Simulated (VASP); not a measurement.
# TiCd (P4/nmm) in VASP: single point with PBE

Aim: the single point of TiCd with PBE.

All numbers are computed with VASP 6.6.1; they aren't measurements. Logs are shortened: lines on timing, memory, paths and dates and some standing lists are left out, and cuts for length are marked.

## 1. Starting point

Symmetry: P4/nmm, No. 129, tetragonal system. The conventional cell has a = 2.907 Å, b = 2.907 Å, c = 9.089 Å, α = 90.00°, β = 90.00°, γ = 90.00°. Around Ti (site symmetry 4mm) lie 8 Ti at 2.84 to 2.91 Å and 4 Cd at 3.11 Å. Around Cd (site symmetry 4mm) lie 8 Cd at 2.91 to 3.21 Å and 4 Ti at 3.11 Å.

## 2. Single point, PBE

Contents of INCAR:

```
SYSTEM = TiCd
PREC = Accurate
ENCUT = 520
EDIFF = 1E-6
ISMEAR = 0
SIGMA = 0.1
LREAL = .FALSE.
LASPH = .TRUE.
NELM = 100
ALGO = Fast
ISIF = 2
LWAVE = .FALSE.
LCHARG = .FALSE.
GGA = PE
NBANDS = 32
```

Contents of KPOINTS:

```
Automatic mesh
0
G
  14 14 6
  0 0 0
```

Contents of POSCAR:

```
TiCd
1.0
    2.9068881834      0.0000000000      0.0000000000
    0.0000000000      2.9068881834      0.0000000000
    0.0000000000      0.0000000000      9.0893789670
Ti Cd
2 2
Direct
    0.0000000000      0.5000000000      0.6076420541
    0.5000000000      0.0000000000      0.3923579459
    0.0000000000      0.5000000000      0.1353736249
    0.5000000000      0.0000000000      0.8646263751
```

Potentials or basis: VASP PAW PBE potentials, release 64 (Ti_sv, Cd).

On the command line:

```
> cat potpaw_PBE.64/Ti_sv/POTCAR potpaw_PBE.64/Cd/POTCAR > POTCAR
> mpirun -np 1 vasp_std > vasp.out
```

OUTCAR:

```text
SYSTEM = TiCd
   PREC = Accurate
   ENCUT = 520
   EDIFF = 1E-6
   ISMEAR = 0
   LREAL = .FALSE.
   LASPH = .TRUE.
   NELM = 100
   ISIF = 2
   GGA = PE

 ion  position               nearest neighbor table
   1  0.000  0.500  0.608-   2 2.84   2 2.84   2 2.84   2 2.84   4 3.11   4 3.11   4 3.11   4 3.11

   2  0.500  0.000  0.392-   1 2.84   1 2.84   1 2.84   1 2.84   3 3.11   3 3.11   3 3.11   3 3.11

   3  0.000  0.500  0.135-   2 3.11   2 3.11   2 3.11   2 3.11   4 3.21   4 3.21   4 3.21   4 3.21

   4  0.500  0.000  0.865-   1 3.11   1 3.11   1 3.11   1 3.11   3 3.21   3 3.21   3 3.21   3 3.21

  LATTYP: Found a simple tetragonal cell.
 ALAT       =     2.9068881834
 C/A-ratio  =     3.1268416236

  Lattice vectors:

 A1 = (   2.9068881834,   0.0000000000,   0.0000000000)
 A2 = (   0.0000000000,   2.9068881834,   0.0000000000)
 A3 = (   0.0000000000,   0.0000000000,   9.0893789670)

Analysis of symmetry for initial positions (statically):
=====================================================================
 Subroutine PRICEL returns:
 Original cell was already a primitive cell.

 Routine SETGRP: Setting up the symmetry group for a
 simple tetragonal supercell.

 Subroutine GETGRP returns: Found 16 space group operations
 (whereof  8 operations were pure point group operations)
 out of a pool of 16 trial point group operations.

The static configuration has the point symmetry D_2d.
 The point group associated with its full space group is D_4h.

Analysis of symmetry for dynamics (positions and initial velocities):
=====================================================================
 Subroutine PRICEL returns:
 Original cell was already a primitive cell.

 Routine SETGRP: Setting up the symmetry group for a
 simple tetragonal supercell.

 Subroutine GETGRP returns: Found 16 space group operations
 (whereof  8 operations were pure point group operations)
 out of a pool of 16 trial point group operations.

The dynamic configuration has the point symmetry D_2d.
 The point group associated with its full space group is D_4h.

 Subroutine INISYM returns: Found 16 space group operations
 (whereof  8 operations are pure point group operations),
 and found     1 'primitive' translations

----------------------------------------------------------------------------------------

                                     Primitive cell

  volume of cell :      76.8052

  direct lattice vectors                    reciprocal lattice vectors
     2.906888183  0.000000000  0.000000000     0.344010480  0.000000000  0.000000000
     0.000000000  2.906888183  0.000000000     0.000000000  0.344010480  0.000000000
     0.000000000  0.000000000  9.089378967     0.000000000  0.000000000  0.110018518

  length of vectors
     2.906888183  2.906888183  9.089378967     0.344010480  0.344010480  0.110018518

  position of ions in fractional coordinates (direct lattice)
     0.000000000  0.500000000  0.607642054
     0.500000000  0.000000000  0.392357946
     0.000000000  0.500000000  0.135373625
     0.500000000  0.000000000  0.864626375

  ion indices of the primitive-cell ions
   primitive index   ion index
                 1           1
                 2           2
                 3           3
                 4           4

----------------------------------------------------------------------------------------

 KPOINTS: Automatic mesh

Automatic generation of k-mesh.
 Grid dimensions read from file:
 generate k-points for:   14   14    6

 Generating k-lattice:

  Cartesian coordinates                     Fractional coordinates (reciprocal lattice)
     0.024572177  0.000000000  0.000000000     0.071428571  0.000000000  0.000000000
     0.000000000  0.024572177  0.000000000     0.000000000  0.071428571  0.000000000
     0.000000000  0.000000000  0.018336420     0.000000000  0.000000000  0.166666667

  Length of vectors
     0.024572177  0.024572177  0.018336420

  Shift w.r.t. Gamma in fractional coordinates (k-lattice)
     0.000000000  0.000000000  0.000000000

 Subroutine IBZKPT returns following result:
 ===========================================

 Found    144 irreducible k-points:

 Following reciprocal coordinates:
            Coordinates               Weight
  0.000000  0.000000  0.000000      1.000000
  0.071429  0.000000  0.000000      4.000000
  0.142857  0.000000  0.000000      4.000000
  0.214286  0.000000  0.000000      4.000000
  0.285714  0.000000  0.000000      4.000000
  0.357143  0.000000  0.000000      4.000000
[... 16 lines left out ...]
  0.285714  0.214286  0.000000      8.000000
  0.357143  0.214286  0.000000      8.000000
 [... further k-points ...]
   k-points           NKPTS =    144   k-points in BZ     NKDIM =    144   number of bands    NBANDS=     32
   number of dos      NEDOS =    301   number of ions     NIONS =      4
   total plane-waves  NPLWV =  40320
   dimension x,y,z NGX =    24 NGY =   24 NGZ =   70
   dimension x,y,z NGXF=    48 NGYF=   48 NGZF=  140
   ions per type =               2   2
   NGX,Y,Z   is equivalent  to a cutoff of  13.73, 13.73, 12.80 a.u.
   NGXF,Y,Z  is equivalent  to a cutoff of  27.45, 27.45, 25.61 a.u.
 SYSTEM =  TiCd
   PREC   = accura    normal or accurate (medium, high low for compatibility)
   ISTART =      0    job   : 0-new  1-cont  2-samecut
   ICHARG =      2    charge: 1-file 2-atom 10-const
   ISPIN  =      1    spin polarized calculation?
   LNONCOLLINEAR =      F non collinear calculations
   LSORBIT =      F    spin-orbit coupling
   LASPH  =      T    aspherical Exc in radial PAW
   ENCUT  =  520.0 eV  38.22 Ry    6.18 a.u.   5.40  5.40 16.90*2*pi/ulx,y,z
   NELM   =    100;   NELMIN=  2; NELMDL= -5     # of ELM steps
   EDIFF  = 0.1E-05   stopping-criterion for ELM
   LREAL  =      F    real-space projection
   EDIFFG = 0.1E-04   stopping-criterion for IOM
   NSW    =      0    number of steps for IOM
   IBRION =     -1    ionic relax: 0-MD 1-quasi-New 2-CG
   NFREE  =      0    steps in history (QN), initial steepest desc. (CG)
   ISIF   =      2    stress and relaxation
   ISYM   =      2    0-nonsym 1-usesym 2-fastsym
   POTIM  = 0.5000    time-step for ionic-motion
   TEBEG  =    0.0;   TEEND  =   0.0 temperature during run
   PSTRESS=    0.0 pullay stress
   NELECT =      48.0000    total number of electrons
   NUPDOWN=      -1.0000    fix difference up-down
   EMIN   =  10.00;   EMAX   =-10.00  energy-range for DOS
   EFERMI =   0.00;   METHOD = LEGACY
   ISMEAR =     0;   SIGMA  =   0.10  broadening in eV -4-tet -1-fermi 0-gaus
   EFERMI_NEDOS =   21; number of points for ismear=-14 and -15
   IALGO  =     68    algorithm
   IMIX   =      4    mixing-type and parameters
     AMIX     =   0.40;   BMIX     =  1.00
     AMIX_MAG =   1.60;   BMIX_MAG =  1.00
  volume/ion in A,a.u.               =      19.20       129.58
  Fermi-wavevector in a.u.,A,eV,Ry     =   1.399668  2.644989 26.654763  1.959070
  Thomas-Fermi vector in A             =   2.522704
   LORBIT       =      0    0 simple, 1 ext, 2 COOP (PROOUT), +10 PAW based schemes
   GGA     = PE    functional components
   LHFCALC =     F    Hartree Fock is set to
   AEXX    =    0.0000 exact exchange contribution
   IVDW    =     0    specifies the selected vdW correction
   LEPSILON=     F    determine dielectric tensor
   LRPA    =     F    only Hartree local field effects (RPA)
 non-spin polarized calculation
 RMM-DIIS sequential band-by-band and
 Gauss-broadening in eV      SIGMA  =   0.10
  energy-cutoff  :      520.00
  volume of cell :       76.81
 maximum number of plane-waves:      2097
 NGX is ok and might be reduce to    24
   NGX = 11   NGY = 11   NGZ = 33

 number of electron      48.0000006 magnetization

 Free energy of the ion-electron system (eV)
  ---------------------------------------------------
  ext. energy  EPLUGINS =         0.00000000
  ---------------------------------------------------
  free energy    TOTEN  =       -17.40647651 eV

  energy without entropy =      -17.39012960  energy(sigma->0) =      -17.39830305

 E-fermi :   5.4349     XC(G=0): -11.3330

 val. band max:        5.4321343222   @ k =   0.0000   0.0000   0.0000
 cond. band min:       5.4355723225   @ k =   0.4286   0.0714   0.5000
 fundamental gap:      0.0034380002
 Fermi energy:         5.4349010040

 k-point     1 :       0.0000    0.0000    0.0000
  band No.  band energies     occupation
      1     -51.5642      2.00000
      2     -51.4605      2.00000
      3     -27.9164      2.00000
      4     -27.6556      2.00000
      5     -27.6556      2.00000
      6     -27.5630      2.00000
[... 24 lines left out ...]
     31       8.1379      0.00000
     32       8.4954      0.00000

 k-point     2 :       0.0714    0.0000    0.0000
  band No.  band energies     occupation
      1     -51.5610      2.00000
      2     -51.4598      2.00000
      3     -27.9136      2.00000
      4     -27.6834      2.00000
      5     -27.6522      2.00000
      6     -27.5535      2.00000
[... 24 lines left out ...]
     31       8.3675      0.00000
     32       8.4256      0.00000

 k-point     3 :       0.1429    0.0000    0.0000
  band No.  band energies     occupation
      1     -51.5516      2.00000
      2     -51.4580      2.00000
      3     -27.9077      2.00000
      4     -27.7461      2.00000
      5     -27.6424      2.00000
      6     -27.5637      2.00000
[... 24 lines left out ...]
     31       8.3315      0.00000
     32       8.8009      0.00000

 k-point     4 :       0.2143    0.0000    0.0000
  band No.  band energies     occupation
      1     -51.5373      2.00000
      2     -51.4560      2.00000
      3     -27.9067      2.00000
      4     -27.8235      2.00000
      5     -27.6272      2.00000
      6     -27.6164      2.00000
[... 24 lines left out ...]
     31       8.3876      0.00000
     32       9.2767      0.00000

 k-point     5 :       0.2857    0.0000    0.0000
  band No.  band energies     occupation
      1     -51.5201      2.00000
      2     -51.4551      2.00000
      3     -27.9240      2.00000
      4     -27.9015      2.00000
      5     -27.6529      2.00000
      6     -27.6084      2.00000
[... 584 lines left out ...]
     31       8.4445      0.00000
     32       8.4445      0.00000

 k-point    22 :       0.2143    0.2143    0.0000
  band No.  band energies     occupation
      1     -51.5129      2.00000
      2     -51.4492      2.00000
      3     -27.8917      2.00000
      4     -27.7954      2.00000
      5     -27.7802      2.00000
      6     -27.6371      2.00000
[... 24 lines left out ...]
     31       7.9929      0.00000
     32      10.2474      0.00000

 k-point    23 :       0.2857    0.2143    0.0000
  band No.  band energies     occupation
      1     -51.4976      2.00000
      2     -51.4466      2.00000
      3     -27.9049      2.00000
      4     -27.8676      2.00000
      5     -27.7609      2.00000
      6     -27.6635      2.00000
[... 24 lines left out ...]
     31       8.0585      0.00000
     32       9.2133      0.00000

 k-point    24 :       0.3571    0.2143    0.0000
  band No.  band energies     occupation
      1     -51.4817      2.00000
      2     -51.4462      2.00000
      3     -27.9391      2.00000
      4     -27.9334      2.00000
      5     -27.7339      2.00000
      6     -27.6673      2.00000
[... 24 lines left out ...]
     31       8.1024      0.00000
     32       8.3342      0.00000

 [... further k-points ...]

------------------------ aborting loop because EDIFF is reached ----------------------------------------

  FORCE on cell =-STRESS in cart. coord.  units (eV):
  Direction    XX          YY          ZZ          XY          YZ          ZX
  --------------------------------------------------------------------------------------
  -------------------------------------------------------------------------------------
  Total        0.0969819      0.0969819      0.0947093      0.0000000     -0.0000000      0.0000000
  in kB        2.0230670      2.0230670      1.9756601      0.0000000     -0.0000000      0.0000000
  external PRESSURE =       2.0072647 kB  Pullay stress =       0.0000000 kB

 VOLUME and BASIS-vectors are now :
 -----------------------------------------------------------------------------
  energy-cutoff  :      520.00
  volume of cell :       76.81
      direct lattice vectors                 reciprocal lattice vectors
     2.906888183  0.000000000  0.000000000     0.344010480  0.000000000  0.000000000
     0.000000000  2.906888183  0.000000000     0.000000000  0.344010480  0.000000000
     0.000000000  0.000000000  9.089378967     0.000000000  0.000000000  0.110018518

 POSITION                                       TOTAL-FORCE (eV/Angst)
 -----------------------------------------------------------------------------------
      0.00000      1.45344      5.52309         0.000000      0.000000     -0.024874
      1.45344      0.00000      3.56629         0.000000     -0.000000      0.024874
      0.00000      1.45344      1.23046         0.000000      0.000000      0.011280
      1.45344      0.00000      7.85892        -0.000000      0.000000     -0.011280
 -----------------------------------------------------------------------------------
    total drift:                                0.000000      0.000000      0.000000

  FREE ENERGIE OF THE ION-ELECTRON SYSTEM (eV)
  ---------------------------------------------------
  free  energy   TOTEN  =       -17.4064765083 eV

  energy  without entropy=      -17.3901295968  energy(sigma->0) =      -17.39830305
```

Wall time 6.6 min (1 thread of Intel Xeon 6975P-C (Granite Rapids), shared host); peak memory 0.42 GiB.

What came out:

| Item | Value |
| --- | --- |
| Free energy | -17.4065 eV |
| Pressure | 0.2 GPa |
| Largest force | 0.025 eV/Å |
| Band gap on the k mesh | none (metal or under the smearing width) |

Forces in eV/Å, atoms in the order of the input:
```
Ti   0.000  0.000 -0.025
Ti   0.000  0.000  0.025
Cd   0.000  0.000  0.011
Cd   0.000  0.000 -0.011
```
